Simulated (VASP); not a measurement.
# Si (Fddd) in VASP: notebook

Runs on Si. Level: PBE. Tasks: single point.

Program: VASP 6.6.1. These are calculated values, not measurements. Logs are shortened: lines on timing, memory, paths and dates and some standing lists are left out, and cuts for length are marked.

### 1 The cell of the first run

It takes space group Fddd (No. 70, orthorhombic). Conventional cell: a = 5.306 Å, b = 5.470 Å, c = 5.634 Å, α = 90.00°, β = 90.00°, γ = 90.00°. Within 3.1 Å of Si (site symmetry 222) lie 4 Si at 2.37 Å.

### 2 Single point, PBE (strain +0.0300 x Voigt [1, -1, 0, 0, 0, 0])

File INCAR:

```
PREC = Accurate
ENCUT = 520
EDIFF = 1E-6
ISMEAR = 0
SIGMA = 0.05
LREAL = False
LASPH = True
NELM = 100
ALGO = Normal
ISIF = 2
LWAVE = False
LCHARG = False
GGA = PE
NBANDS = 11
```

File KPOINTS:

```
regular mesh
0
Gamma
  8 8 8
```

File POSCAR:

```
Si
1.0
    0.0000000000      2.6528347563      2.7348811921
    2.8169276279      0.0000000000      2.7348811921
    2.8169276279      2.6528347563      0.0000000000
Si
2
Direct
    0.5000000000      0.5000000000      0.5000000000
    0.7500000000      0.7500000000      0.7500000000
```

Potentials or basis: VASP PAW PBE potentials, release 64 (Si).

Started as:

```console
$ cat potpaw_PBE.64/Si/POTCAR > POTCAR
$ mpirun -np 1 vasp_std > vasp.out
```

OUTCAR:

```text
PREC = Accurate
   ENCUT = 520
   EDIFF = 1E-6
   ISMEAR = 0
   LREAL = False
   LASPH = True
   NELM = 100
   ISIF = 2
   GGA = PE

 ion  position               nearest neighbor table
   1  0.500  0.500  0.500-   2 2.37   2 2.37   2 2.37   2 2.37
   2  0.750  0.750  0.750-   1 2.37   1 2.37   1 2.37   1 2.37

  LATTYP: Found a face centered orthorhombic cell.
 ALAT       =     5.3056695126
 B/A-ratio  =     1.0309278351
 C/A-ratio  =     1.0618556701

  Lattice vectors:

 A1 = (  -2.8169276279,   0.0000000000,  -2.7348811921)
 A2 = (  -2.8169276279,   2.6528347563,   0.0000000000)
 A3 = (   0.0000000000,   2.6528347563,  -2.7348811921)

Analysis of symmetry for initial positions (statically):
=====================================================================
 Subroutine PRICEL returns:
 Original cell was already a primitive cell.

 Routine SETGRP: Setting up the symmetry group for a
 face centered orthorhombic supercell.

 Subroutine GETGRP returns: Found  8 space group operations
 (whereof  4 operations were pure point group operations)
 out of a pool of  8 trial point group operations.

The static configuration has the point symmetry D_2 .
 The point group associated with its full space group is D_2h.

Analysis of symmetry for dynamics (positions and initial velocities):
=====================================================================
 Subroutine PRICEL returns:
 Original cell was already a primitive cell.

 Routine SETGRP: Setting up the symmetry group for a
 face centered orthorhombic supercell.

 Subroutine GETGRP returns: Found  8 space group operations
 (whereof  4 operations were pure point group operations)
 out of a pool of  8 trial point group operations.

The dynamic configuration has the point symmetry D_2 .
 The point group associated with its full space group is D_2h.

 Subroutine INISYM returns: Found  8 space group operations
 (whereof  4 operations are pure point group operations),
 and found     1 'primitive' translations

----------------------------------------------------------------------------------------

                                     Primitive cell

  volume of cell :      40.8747

  direct lattice vectors                    reciprocal lattice vectors
[... 90 lines left out ...]
   NSW    =      0    number of steps for IOM
   IBRION =     -1    ionic relax: 0-MD 1-quasi-New 2-CG
   NFREE  =      0    steps in history (QN), initial steepest desc. (CG)
   ISIF   =      2    stress and relaxation
   ISYM   =      2    0-nonsym 1-usesym 2-fastsym
   POTIM  = 0.5000    time-step for ionic-motion
   TEBEG  =    0.0;   TEEND  =   0.0 temperature during run
   PSTRESS=    0.0 pullay stress
   NELECT =       8.0000    total number of electrons
   NUPDOWN=      -1.0000    fix difference up-down
   EMIN   =  10.00;   EMAX   =-10.00  energy-range for DOS
   EFERMI =   0.00;   METHOD = LEGACY
   ISMEAR =     0;   SIGMA  =   0.05  broadening in eV -4-tet -1-fermi 0-gaus
   EFERMI_NEDOS =   21; number of points for ismear=-14 and -15
   IALGO  =     38    algorithm
   IMIX   =      4    mixing-type and parameters
     AMIX     =   0.40;   BMIX     =  1.00
     AMIX_MAG =   1.60;   BMIX_MAG =  1.00
  volume/ion in A,a.u.               =      20.44       137.92
  Fermi-wavevector in a.u.,A,eV,Ry     =   0.950503  1.796190 12.292258  0.903455
  Thomas-Fermi vector in A             =   2.078886
   LORBIT       =      0    0 simple, 1 ext, 2 COOP (PROOUT), +10 PAW based schemes
   GGA     = PE    functional components
   LHFCALC =     F    Hartree Fock is set to
   AEXX    =    0.0000 exact exchange contribution
   IVDW    =     0    specifies the selected vdW correction
   LEPSILON=     F    determine dielectric tensor
   LRPA    =     F    only Hartree local field effects (RPA)
 non-spin polarized calculation
 Gauss-broadening in eV      SIGMA  =   0.05
  energy-cutoff  :      520.00
  volume of cell :       40.87
 maximum number of plane-waves:      1134
   NGX = 15   NGY = 15   NGZ = 15

 number of electron       8.0000000 magnetization

 Free energy of the ion-electron system (eV)
  ---------------------------------------------------
  ext. energy  EPLUGINS =         0.00000000
  ---------------------------------------------------
  free energy    TOTEN  =       -10.82392752 eV

  energy without entropy =      -10.82392082  energy(sigma->0) =      -10.82392417

 E-fermi :   5.9141     XC(G=0):  -9.3312

 val. band max:        5.8298765040   @ k =   0.0000   0.0000   0.0000
 cond. band min:       6.0070781677   @ k =   0.3750   0.0000   0.3750
 fundamental gap:      0.1772016636
 Fermi energy:         5.9141450043

 k-point     1 :       0.0000    0.0000    0.0000
  band No.  band energies     occupation
      1      -6.1926      2.00000
      2       5.4099      2.00000
      3       5.6393      2.00000
      4       5.8299      1.98285
      5       8.0810      0.00000
      6       8.1969      0.00000
      7       8.3020      0.00000
      8       8.7250      0.00000
      9      12.8672      0.00000
     10      13.5037      0.00000
     11      13.7808      0.00000
[... 309 lines left out ...]
 k-point    24 :       0.3750    0.0000    0.1250
  band No.  band energies     occupation
      1      -4.6273      2.00000
      2       0.3726      2.00000
      3       3.8384      2.00000
      4       4.0300      2.00000
      5       7.6477      0.00000
      6       9.4047      0.00000
      7       9.9751      0.00000
      8      10.8860      0.00000
      9      14.9268      0.00000
     10      14.9380      0.00000
     11      15.7089      0.00000

 [... further k-points ...]

------------------------ aborting loop because EDIFF is reached ----------------------------------------

  FORCE on cell =-STRESS in cart. coord.  units (eV):
  Direction    XX          YY          ZZ          XY          YZ          ZX
  --------------------------------------------------------------------------------------
  -------------------------------------------------------------------------------------
  Total       -0.7818832      0.6940935      0.0540810      0.0000000      0.0000000      0.0000000
  in kB      -30.6477154     27.2065945      2.1198298      0.0000000      0.0000000      0.0000000
  external PRESSURE =      -0.4404304 kB  Pullay stress =       0.0000000 kB

 VOLUME and BASIS-vectors are now :
 -----------------------------------------------------------------------------
  energy-cutoff  :      520.00
  volume of cell :       40.87
      direct lattice vectors                 reciprocal lattice vectors
     0.000000000  2.652834756  2.734881192    -0.177498348  0.188477627  0.182823298
     2.816927628  0.000000000  2.734881192     0.177498348 -0.188477627  0.182823298
     2.816927628  2.652834756  0.000000000     0.177498348  0.188477627 -0.182823298

 POSITION                                       TOTAL-FORCE (eV/Angst)
 -----------------------------------------------------------------------------------
      2.81693      2.65283      2.73488         0.000000     -0.000000     -0.000000
      4.22539      3.97925      4.10232        -0.000000      0.000000      0.000000
 -----------------------------------------------------------------------------------
    total drift:                                0.000000      0.000000     -0.000000

  FREE ENERGIE OF THE ION-ELECTRON SYSTEM (eV)
  ---------------------------------------------------
  free  energy   TOTEN  =       -10.8239275155 eV

  energy  without entropy=      -10.8239208159  energy(sigma->0) =      -10.82392417
```

Wall time 27 s (1 thread of Intel Xeon 6975P-C, shared host); peak memory 0.17 GiB.

What came out:

- Free energy: -10.8239 eV
- Pressure: 0.0 GPa
- Band gap on the k mesh: 0.18 eV, indirect (least direct gap 2.25 eV)

Levels at points of the mesh, in eV from the valence-band top:
```csv
k point,band 1,band 2,band 3,band 4,band 5,band 6,band 7,band 8,band 9
"(0.00, 0.00, 0.00)",-12.02,-0.42,-0.19,0.00,2.25,2.37,2.47,2.90,7.04
"(0.50, 0.00, 0.00)",-9.74,-7.07,-1.62,-1.14,1.17,3.00,3.39,7.52,9.99
"(0.50, 0.50, 0.00)",-7.95,-7.95,-2.99,-2.99,0.55,0.55,9.33,9.33,11.09
"(0.50, 0.00, 0.50)",-7.78,-7.78,-3.22,-3.22,0.31,0.31,9.57,9.57,10.92
"(0.00, 0.50, 0.50)",-8.12,-8.12,-2.77,-2.77,0.78,0.78,9.62,9.62,10.71
```

Caveat: the cell differs from its parent crystal (strain +0.0300 x Voigt [1, -1, 0, 0, 0, 0]). A k mesh can miss the band edges.

### 3 Single point, PBE (strain +0.0350 x Voigt [1, -1, 0, 0, 0, 0])

Changes to INCAR since step 2:

```diff
@@ -2,3 +2,3 @@
 ENCUT = 520
-EDIFF = 1E-6
+EDIFF = 1E-7
 ISMEAR = 0
```

KPOINTS is that of step 2.

File POSCAR:

```
Si
1.0
    0.0000000000      2.6391603504      2.7348811921
    2.8306020338      0.0000000000      2.7348811921
    2.8306020338      2.6391603504      0.0000000000
Si
2
Direct
    0.5000000000      0.5000000000      0.5000000000
    0.7500000000      0.7500000000      0.7500000000
```

Potentials or basis: VASP PAW PBE potentials, release 64 (Si).

Started as:

```console
$ cat potpaw_PBE.64/Si/POTCAR > POTCAR
$ mpirun -np 1 vasp_std > vasp.out
```

OUTCAR:

```text
PREC = Accurate
   ENCUT = 520
   EDIFF = 1E-7
   ISMEAR = 0
   LREAL = False
   LASPH = True
   NELM = 100
   ISIF = 2
   GGA = PE

 ion  position               nearest neighbor table
   1  0.500  0.500  0.500-   2 2.37   2 2.37   2 2.37   2 2.37
   2  0.750  0.750  0.750-   1 2.37   1 2.37   1 2.37   1 2.37

  LATTYP: Found a face centered orthorhombic cell.
 ALAT       =     5.2783207008
 B/A-ratio  =     1.0362694300
 C/A-ratio  =     1.0725388601

  Lattice vectors:
[... 523 lines left out ...]

 [... further k-points ...]

------------------------ aborting loop because EDIFF is reached ----------------------------------------

  FORCE on cell =-STRESS in cart. coord.  units (eV):
  Direction    XX          YY          ZZ          XY          YZ          ZX
  --------------------------------------------------------------------------------------
  -------------------------------------------------------------------------------------
  Total       -0.9155191      0.7991317      0.0779639      0.0000000      0.0000000      0.0000000
  in kB      -35.8975612     31.3340040      3.0569700      0.0000000      0.0000000      0.0000000
  external PRESSURE =      -0.5021957 kB  Pullay stress =       0.0000000 kB

 VOLUME and BASIS-vectors are now :
 -----------------------------------------------------------------------------
  energy-cutoff  :      520.00
  volume of cell :       40.86
      direct lattice vectors                 reciprocal lattice vectors
     0.000000000  2.639160350  2.734881192    -0.176640868  0.189454195  0.182823298
     2.830602034  0.000000000  2.734881192     0.176640868 -0.189454195  0.182823298
     2.830602034  2.639160350  0.000000000     0.176640868  0.189454195 -0.182823298

 POSITION                                       TOTAL-FORCE (eV/Angst)
 -----------------------------------------------------------------------------------
      2.83060      2.63916      2.73488        -0.000000     -0.000000     -0.000000
      4.24590      3.95874      4.10232         0.000000      0.000000      0.000000
 -----------------------------------------------------------------------------------
    total drift:                                0.000000      0.000000     -0.000000

  FREE ENERGIE OF THE ION-ELECTRON SYSTEM (eV)
  ---------------------------------------------------
  free  energy   TOTEN  =       -10.8159526182 eV

  energy  without entropy=      -10.8158947789  energy(sigma->0) =      -10.81592370
```

OSZICAR:

```text
N       E                     dE             d eps       ncg     rms          rms(c)
DAV:   1     0.844268811354E+01    0.84427E+01   -0.33426E+03  2090   0.590E+02
DAV:   2    -0.104404383794E+02   -0.18883E+02   -0.18195E+02  2773   0.865E+01
DAV:   3    -0.109802775517E+02   -0.53984E+00   -0.53885E+00  2673   0.132E+01
DAV:   4    -0.109845200871E+02   -0.42425E-02   -0.42420E-02  2563   0.148E+00
DAV:   5    -0.109845629746E+02   -0.42888E-04   -0.42886E-04  2713   0.137E-01    0.474E+00
DAV:   6    -0.108683354972E+02    0.11623E+00   -0.65040E-02  2402   0.105E+00    0.288E+00
DAV:   7    -0.108144784453E+02    0.53857E-01   -0.12740E-01  2406   0.158E+00    0.167E-01
DAV:   8    -0.108157254199E+02   -0.12470E-02   -0.58025E-03  2375   0.409E-01    0.795E-02
DAV:   9    -0.108159274901E+02   -0.20207E-03   -0.19766E-04  2604   0.867E-02    0.598E-02
DAV:  10    -0.108159520105E+02   -0.24520E-04   -0.22869E-05  2460   0.272E-02    0.595E-03
DAV:  11    -0.108159524290E+02   -0.41849E-06   -0.18789E-06  2601   0.716E-03    0.311E-03
DAV:  12    -0.108159525748E+02   -0.14575E-06   -0.45415E-07  2370   0.417E-03    0.193E-03
DAV:  13    -0.108159526182E+02   -0.43431E-07   -0.45481E-09  1515   0.455E-04
   1 F= -.10815953E+02 E0= -.10815924E+02  d E =-.578393E-04
```

stdout:

```text
POSCAR found type information on POSCAR Si
 POSCAR found :  1 types and       2 ions
 scaLAPACK will be used
 LDA part: xc-table for (Slater+PW92), standard interpolation
 POSCAR, INCAR and KPOINTS ok, starting setup
 FFT: planning ... GRIDC
 FFT: planning ... GRID_SOFT
 FFT: planning ... GRID
 WAVECAR not read
 entering main loop
```

Wall time 30 s (1 thread of Intel Xeon 6975P-C, shared host); peak memory 0.17 GiB.

Results:

```
Free energy            : -10.8160 eV
Pressure               : -0.1 GPa
Band gap on the k mesh : 0.10 eV, indirect (least direct gap 2.20 eV)
```

Stress tensor (GPa, compression positive):
```
-3.59  0.00  0.00
 0.00  3.13  0.00
 0.00  0.00  0.31
```

Caveat: the cell differs from its parent crystal (strain +0.0350 x Voigt [1, -1, 0, 0, 0, 0]).
